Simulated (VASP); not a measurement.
# K2NaScBr6 (Fm-3m) in VASP: single point with PBEsol

Aim: the single point of K2NaScBr6 with PBEsol.

Everything below comes from runs of VASP 6.6.1. Logs are shortened: lines on timing, memory, paths and dates and some standing lists are left out, and cuts for length are marked.

### 1 The cell of the first run

The structure is cubic, space group Fm-3m (No. 225). The conventional cell has a = 11.089 Å, b = 11.089 Å, c = 11.089 Å, α = 90.00°, β = 90.00°, γ = 90.00°. Within 5.1 Å of K (site symmetry -43m) lie 12 Br at 3.92 Å and 4 Na at 4.80 Å and 4 Sc at 4.80 Å. Na (site symmetry m-3m) has 6 Br at 2.89 Å within 3.8 Å. Within 3.5 Å of Sc (site symmetry m-3m) lie 6 Br at 2.65 Å. Within 3.5 Å of Br (site symmetry 4mm) lie 1 Sc at 2.65 Å and 1 Na at 2.89 Å.

### 2 Single point, PBEsol

INCAR reads:

```
SYSTEM = K2NaScBr6
PREC     = Accurate       ! precision mode
ENCUT    = 500            ! plane-wave cutoff, eV
EDIFF    = 1E-6           ! SCF threshold, eV
ISMEAR   = 0              ! smearing method
SIGMA    = 0.01           ! smearing width, eV
LREAL    = .False.        ! projectors in reciprocal space
LASPH    = .True.         ! aspherical terms in the spheres
NELM     = 120            ! most SCF steps
ALGO     = Normal         ! electronic algorithm
ISIF     = 2              ! what is computed and relaxed
LWAVE    = .False.        ! write WAVECAR
LCHARG   = .False.        ! write CHGCAR
GGA      = PS             ! functional
NBANDS   = 50             ! bands
GGA_COMPAT= .False.
```

KPOINTS reads:

```
Automatic mesh
0
Gamma
  4 4 4
  0 0 0
```

POSCAR reads:

```
K2NaScBr6
1.0
    0.0000000000      5.5443070000      5.5443070000
    5.5443070000      0.0000000000      5.5443070000
    5.5443070000      5.5443070000      0.0000000000
K Na Sc Br
2 1 1 6
Direct
    0.7500000000      0.7500000000      0.7500000000
    0.2500000000      0.2500000000      0.2500000000
    0.5000000000      0.5000000000      0.5000000000
    0.0000000000      0.0000000000      0.0000000000
    0.7608620000      0.2391380000      0.2391380000
    0.2391380000      0.2391380000      0.7608620000
    0.2391380000      0.7608620000      0.7608620000
    0.2391380000      0.7608620000      0.2391380000
    0.7608620000      0.2391380000      0.7608620000
    0.7608620000      0.7608620000      0.2391380000
```

Potentials or basis: VASP PAW PBE potentials, release 64 (K_sv, Na_pv, Sc_sv, Br).

Started as:

```sh
> cat potpaw_PBE.64/K_sv/POTCAR potpaw_PBE.64/Na_pv/POTCAR potpaw_PBE.64/Sc_sv/POTCAR potpaw_PBE.64/Br/POTCAR > POTCAR
> mpirun -np 1 vasp_std > vasp.out
```

OUTCAR:

```text
SYSTEM = K2NaScBr6
   PREC = Accurate
   ENCUT = 500
   EDIFF = 1E-6
   ISMEAR = 0
   LREAL = .False.
   LASPH = .True.
   NELM = 120
   ISIF = 2
   GGA = PS

 ion  position               nearest neighbor table
   1  0.750  0.750  0.750-
   2  0.250  0.250  0.250-
   3  0.500  0.500  0.500-
   4  0.000  0.000  0.000-   5 2.65   6 2.65   7 2.65   8 2.65   9 2.65  10 2.65
   5  0.761  0.239  0.239-   4 2.65
   6  0.239  0.239  0.761-   4 2.65
   7  0.239  0.761  0.761-   4 2.65
   8  0.239  0.761  0.239-   4 2.65
   9  0.761  0.239  0.761-   4 2.65
  10  0.761  0.761  0.239-   4 2.65

  LATTYP: Found a face centered cubic cell.
 ALAT       =    11.0886140000

  Lattice vectors:

 A1 = (   0.0000000000,   5.5443070000,   5.5443070000)
 A2 = (   5.5443070000,   0.0000000000,   5.5443070000)
 A3 = (   5.5443070000,   5.5443070000,   0.0000000000)

Analysis of symmetry for initial positions (statically):
=====================================================================
 Subroutine PRICEL returns:
 Original cell was already a primitive cell.

 Routine SETGRP: Setting up the symmetry group for a
 face centered cubic supercell.

 Subroutine GETGRP returns: Found 48 space group operations
 (whereof 48 operations were pure point group operations)
 out of a pool of 48 trial point group operations.

The static configuration has the point symmetry O_h .

Analysis of symmetry for dynamics (positions and initial velocities):
=====================================================================
 Subroutine PRICEL returns:
 Original cell was already a primitive cell.

 Routine SETGRP: Setting up the symmetry group for a
 face centered cubic supercell.

 Subroutine GETGRP returns: Found 48 space group operations
 (whereof 48 operations were pure point group operations)
 out of a pool of 48 trial point group operations.

The dynamic configuration has the point symmetry O_h .

 Subroutine INISYM returns: Found 48 space group operations
 (whereof 48 operations are pure point group operations),
 and found     1 'primitive' translations

----------------------------------------------------------------------------------------

                                     Primitive cell

  volume of cell :     340.8567

  direct lattice vectors                    reciprocal lattice vectors
     0.000000000  5.544307000  5.544307000    -0.090182596  0.090182596  0.090182596
     5.544307000  0.000000000  5.544307000     0.090182596 -0.090182596  0.090182596
     5.544307000  5.544307000  0.000000000     0.090182596  0.090182596 -0.090182596

  length of vectors
     7.840834153  7.840834153  7.840834153     0.156200839  0.156200839  0.156200839

  position of ions in fractional coordinates (direct lattice)
     0.750000000  0.750000000  0.750000000
     0.250000000  0.250000000  0.250000000
     0.500000000  0.500000000  0.500000000
     0.000000000  0.000000000  0.000000000
     0.760862000  0.239138000  0.239138000
     0.239138000  0.239138000  0.760862000
     0.239138000  0.760862000  0.760862000
     0.239138000  0.760862000  0.239138000
     0.760862000  0.239138000  0.760862000
     0.760862000  0.760862000  0.239138000

  ion indices of the primitive-cell ions
   primitive index   ion index
                 1           1
                 2           2
                 3           3
                 4           4
                 5           5
                 6           6
                 7           7
                 8           8
                 9           9
                10          10

----------------------------------------------------------------------------------------

 KPOINTS: Automatic mesh

Automatic generation of k-mesh.
 Grid dimensions read from file:
 generate k-points for:    4    4    4

 Generating k-lattice:

  Cartesian coordinates                     Fractional coordinates (reciprocal lattice)
    -0.022545649  0.022545649  0.022545649     0.250000000  0.000000000  0.000000000
     0.022545649 -0.022545649  0.022545649     0.000000000  0.250000000  0.000000000
     0.022545649  0.022545649 -0.022545649     0.000000000  0.000000000  0.250000000

  Length of vectors
     0.039050210  0.039050210  0.039050210

  Shift w.r.t. Gamma in fractional coordinates (k-lattice)
     0.000000000  0.000000000  0.000000000

 Subroutine IBZKPT returns following result:
 ===========================================

 Found      8 irreducible k-points:

 Following reciprocal coordinates:
            Coordinates               Weight
  0.000000  0.000000  0.000000      1.000000
  0.250000  0.000000  0.000000      8.000000
  0.500000  0.000000  0.000000      4.000000
  0.250000  0.250000  0.000000      6.000000
  0.500000  0.250000  0.000000     24.000000
 -0.250000  0.250000  0.000000     12.000000
  0.500000  0.500000  0.000000      3.000000
 -0.250000  0.500000  0.250000      6.000000
   k-points           NKPTS =      8   k-points in BZ     NKDIM =      8   number of bands    NBANDS=     50
   number of dos      NEDOS =    301   number of ions     NIONS =     10
   total plane-waves  NPLWV = 216000
   dimension x,y,z NGX =    60 NGY =   60 NGZ =   60
   dimension x,y,z NGXF=   120 NGYF=  120 NGZF=  120
   ions per type =               2   1   1   6
   NGX,Y,Z   is equivalent  to a cutoff of  12.72, 12.72, 12.72 a.u.
   NGXF,Y,Z  is equivalent  to a cutoff of  25.44, 25.44, 25.44 a.u.
 SYSTEM =  K2NaScBr6
   PREC   = accura    normal or accurate (medium, high low for compatibility)
   ISTART =      0    job   : 0-new  1-cont  2-samecut
   ICHARG =      2    charge: 1-file 2-atom 10-const
   ISPIN  =      1    spin polarized calculation?
   LNONCOLLINEAR =      F non collinear calculations
   LSORBIT =      F    spin-orbit coupling
   LASPH  =      T    aspherical Exc in radial PAW
   ENCUT  =  500.0 eV  36.75 Ry    6.06 a.u.  14.30 14.30 14.30*2*pi/ulx,y,z
   NELM   =    120;   NELMIN=  2; NELMDL= -5     # of ELM steps
   EDIFF  = 0.1E-05   stopping-criterion for ELM
   LREAL  =      F    real-space projection
   EDIFFG = 0.1E-04   stopping-criterion for IOM
   NSW    =      0    number of steps for IOM
   IBRION =     -1    ionic relax: 0-MD 1-quasi-New 2-CG
   NFREE  =      0    steps in history (QN), initial steepest desc. (CG)
   ISIF   =      2    stress and relaxation
   ISYM   =      2    0-nonsym 1-usesym 2-fastsym
   POTIM  = 0.5000    time-step for ionic-motion
   TEBEG  =    0.0;   TEEND  =   0.0 temperature during run
   PSTRESS=    0.0 pullay stress
   NELECT =      78.0000    total number of electrons
   NUPDOWN=      -1.0000    fix difference up-down
   EMIN   =  10.00;   EMAX   =-10.00  energy-range for DOS
   EFERMI =   0.00;   METHOD = LEGACY
   ISMEAR =     0;   SIGMA  =   0.01  broadening in eV -4-tet -1-fermi 0-gaus
   EFERMI_NEDOS =   21; number of points for ismear=-14 and -15
   IALGO  =     38    algorithm
   IMIX   =      4    mixing-type and parameters
     AMIX     =   0.40;   BMIX     =  1.00
     AMIX_MAG =   1.60;   BMIX_MAG =  1.00
  volume/ion in A,a.u.               =      34.09       230.02
  Fermi-wavevector in a.u.,A,eV,Ry     =   1.001342  1.892262 13.642368  1.002686
  Thomas-Fermi vector in A             =   2.133758
   LORBIT       =      0    0 simple, 1 ext, 2 COOP (PROOUT), +10 PAW based schemes
   GGA     = PS    functional components
   LHFCALC =     F    Hartree Fock is set to
   AEXX    =    0.0000 exact exchange contribution
   IVDW    =     0    specifies the selected vdW correction
   LEPSILON=     F    determine dielectric tensor
   LRPA    =     F    only Hartree local field effects (RPA)
 non-spin polarized calculation
 Gauss-broadening in eV      SIGMA  =   0.01
  energy-cutoff  :      500.00
  volume of cell :      340.86
 maximum number of plane-waves:      8681
 NGX is ok and might be reduce to    60
   NGX = 29   NGY = 29   NGZ = 29

 number of electron      78.0000010 magnetization

 Free energy of the ion-electron system (eV)
  ---------------------------------------------------
  ext. energy  EPLUGINS =         0.00000000
  ---------------------------------------------------
  free energy    TOTEN  =       -38.11028333 eV

  energy without entropy =      -38.11028333  energy(sigma->0) =      -38.11028333

 E-fermi :  -0.6886     XC(G=0):  -7.6917

 val. band max:       -0.8844533569   @ k =   0.0000   0.0000   0.0000
 cond. band min:       2.1862375217   @ k =   0.2500   0.2500   0.0000
 fundamental gap:      3.0706908787
 Fermi energy:        -0.6886222830

 k-point     1 :       0.0000    0.0000    0.0000
  band No.  band energies     occupation
      1     -49.6047      2.00000
      2     -29.7142      2.00000
      3     -29.7139      2.00000
      4     -28.2956      2.00000
      5     -28.2956      2.00000
      6     -28.2956      2.00000
[... 42 lines left out ...]
     49       5.2724      0.00000
     50       5.4297      0.00000

 k-point     2 :       0.2500    0.0000    0.0000
  band No.  band energies     occupation
      1     -49.6047      2.00000
      2     -29.7142      2.00000
      3     -29.7139      2.00000
      4     -28.2956      2.00000
      5     -28.2956      2.00000
      6     -28.2956      2.00000
[... 42 lines left out ...]
     49       5.5861      0.00000
     50       5.5886      0.00000

 k-point     3 :       0.5000    0.0000    0.0000
  band No.  band energies     occupation
      1     -49.6047      2.00000
      2     -29.7141      2.00000
      3     -29.7141      2.00000
      4     -28.2956      2.00000
      5     -28.2956      2.00000
      6     -28.2956      2.00000
[... 254 lines left out ...]
     49       6.3533      0.00000
     50       6.6008      0.00000

 k-point     8 :      -0.2500    0.5000    0.2500
  band No.  band energies     occupation
      1     -49.6047      2.00000
      2     -29.7141      2.00000
      3     -29.7141      2.00000
      4     -28.2956      2.00000
      5     -28.2956      2.00000
      6     -28.2956      2.00000
[... 42 lines left out ...]
     49       6.6713      0.00000
     50       6.7773      0.00000

------------------------ aborting loop because EDIFF is reached ----------------------------------------

  FORCE on cell =-STRESS in cart. coord.  units (eV):
  Direction    XX          YY          ZZ          XY          YZ          ZX
  --------------------------------------------------------------------------------------
  -------------------------------------------------------------------------------------
  Total       -2.5280873     -2.5280873     -2.5280873     -0.0000000      0.0000000      0.0000000
  in kB      -11.8831301    -11.8831301    -11.8831301     -0.0000000      0.0000000      0.0000000
  external PRESSURE =     -11.8831301 kB  Pullay stress =       0.0000000 kB

 VOLUME and BASIS-vectors are now :
 -----------------------------------------------------------------------------
  energy-cutoff  :      500.00
  volume of cell :      340.86
      direct lattice vectors                 reciprocal lattice vectors
     0.000000000  5.544307000  5.544307000    -0.090182596  0.090182596  0.090182596
     5.544307000  0.000000000  5.544307000     0.090182596 -0.090182596  0.090182596
     5.544307000  5.544307000  0.000000000     0.090182596  0.090182596 -0.090182596

 POSITION                                       TOTAL-FORCE (eV/Angst)
 -----------------------------------------------------------------------------------
      8.31646      8.31646      8.31646        -0.000000     -0.000000     -0.000000
      2.77215      2.77215      2.77215         0.000000     -0.000000     -0.000000
      5.54431      5.54431      5.54431        -0.000000     -0.000000     -0.000000
      0.00000      0.00000      0.00000        -0.000000     -0.000000     -0.000000
      2.65171      5.54431      5.54431        -0.130076     -0.000000     -0.000000
      5.54431      5.54431      2.65171        -0.000000     -0.000000     -0.130076
      8.43691      5.54431      5.54431         0.130076     -0.000000     -0.000000
      5.54431      2.65171      5.54431        -0.000000     -0.130076     -0.000000
      5.54431      8.43691      5.54431        -0.000000      0.130076     -0.000000
      5.54431      5.54431      8.43691        -0.000000     -0.000000      0.130076
 -----------------------------------------------------------------------------------
    total drift:                                0.000000      0.000000      0.000000

  FREE ENERGIE OF THE ION-ELECTRON SYSTEM (eV)
  ---------------------------------------------------
  free  energy   TOTEN  =       -38.1102833285 eV

  energy  without entropy=      -38.1102833285  energy(sigma->0) =      -38.11028333
```

Run time: 6 min. Hardware: 1 thread of Intel Xeon 8481C, shared host; peak memory 0.58 GiB.

What came out:

| Property | Result |
| --- | --- |
| Free energy | -38.1103 eV |
| Pressure | -1.2 GPa |
| Largest force | 0.130 eV/Å |
| Band gap on the k mesh | 3.07 eV |

Forces in eV/Å, atoms in the order of the input:
```
K    0.000  0.000  0.000
K    0.000  0.000  0.000
Na   0.000  0.000  0.000
Sc   0.000  0.000  0.000
Br  -0.130  0.000  0.000
Br   0.000  0.000 -0.130
Br   0.130  0.000  0.000
Br   0.000 -0.130  0.000
Br   0.000  0.130  0.000
Br   0.000  0.000  0.130
```

Levels at points of the mesh, in eV from the valence-band top:
```
           k point  band 35  band 36  band 37  band 38  band 39  band 40  band 41  band 42  band 43  band 44
(0.00, 0.00, 0.00)    -0.35    -0.35     0.00     0.00     0.00     3.07     3.07     3.07     3.90     4.72
(0.50, 0.00, 0.00)    -0.38    -0.38    -0.37    -0.37    -0.25     3.12     3.23     3.23     4.49     4.49
(0.50, 0.50, 0.00)    -0.73    -0.73    -0.48    -0.48    -0.01     3.07     3.38     3.38     3.86     4.72
```

Caveat: the PAW data sets were made with another functional, which shifts forces and pressure a little.
